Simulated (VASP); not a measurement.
Input of a VASP 6.6.1 run:

Contents of POSCAR.step1:

```
AlNi3
1.0
    3.5579387253      0.0000000000      0.0000000000
    0.0000000000      3.5579387253      0.0000000000
    0.0000000000      0.0000000000      3.5579387253
Ni Al
3 1
Direct
    0.5000000000      0.5000000000      0.0000000000
    0.5000000000      0.0000000000      0.5000000000
    0.0000000000      0.5000000000      0.5000000000
    0.0000000000      0.0000000000      0.0000000000
```

File POSCAR.step2:

```
AlNi3
1.0
    3.5230547267      0.0000000000      0.0000000000
    0.0000000000      3.5230547267      0.0000000000
    0.0000000000      0.0000000000      3.5230547267
Ni Al
3 1
Direct
    0.5000000000      0.5000000000      0.0000000000
    0.5000000000      0.0000000000      0.5000000000
    0.0000000000      0.5000000000      0.5000000000
    0.0081938900      0.0081938900      0.0081938900
```

The input INCAR:

```
SYSTEM = AlNi3
  PREC = Accurate
  ENCUT = 520
  EDIFF = 1E-7
  ISMEAR = 1
  SIGMA = 0.1
  LREAL = .FALSE.
  LASPH = .TRUE.
  GGA_COMPAT = .FALSE.
  ALGO = Normal
  NELM = 150
  ISIF = 2
  LWAVE = .FALSE.
  LCHARG = .FALSE.
  ISPIN = 2
  MAGMOM = 1 1 1 0
  LORBIT = 11
  LMAXMIX = 4
  GGA = CA
  VOSKOWN = 0
  NBANDS = 28
  KPAR = 4
```

KPOINTS

```
k-points
0
Gamma
  9 9 9
```

Potentials or basis: VASP PAW LDA potentials, release 64 (Ni, Al).

Launch:

```bash
$ cat potpaw_LDA.64/Ni/POTCAR potpaw_LDA.64/Al/POTCAR > POTCAR
$ cp POSCAR.step1 POSCAR
$ mpirun -np 4 vasp_std > vasp.out
$ rm WAVECAR CHG
$ cp POSCAR.step2 POSCAR
$ mpirun -np 4 vasp_std > vasp.out
```

Problem. Estimate the site moments.

Solution. Ni +0.20; Al -0.01 μB.

Problem. Predict the largest force.

Solution. 0.388 eV/Å.

Problem. Predict the pressure.

Solution. -7.1 GPa.

Forces on the atoms (eV/Å):
```
Ni   0.118  0.118 -0.011
Ni   0.118 -0.011  0.118
Ni  -0.011  0.118  0.118
Al  -0.224 -0.224 -0.224
```

The VASP run behind this (4 atoms in its input) took 56 s of wall time on 4 MPI ranks of Intel Xeon Platinum 8488C (Sapphire Rapids). The host was shared, so the time is rough.
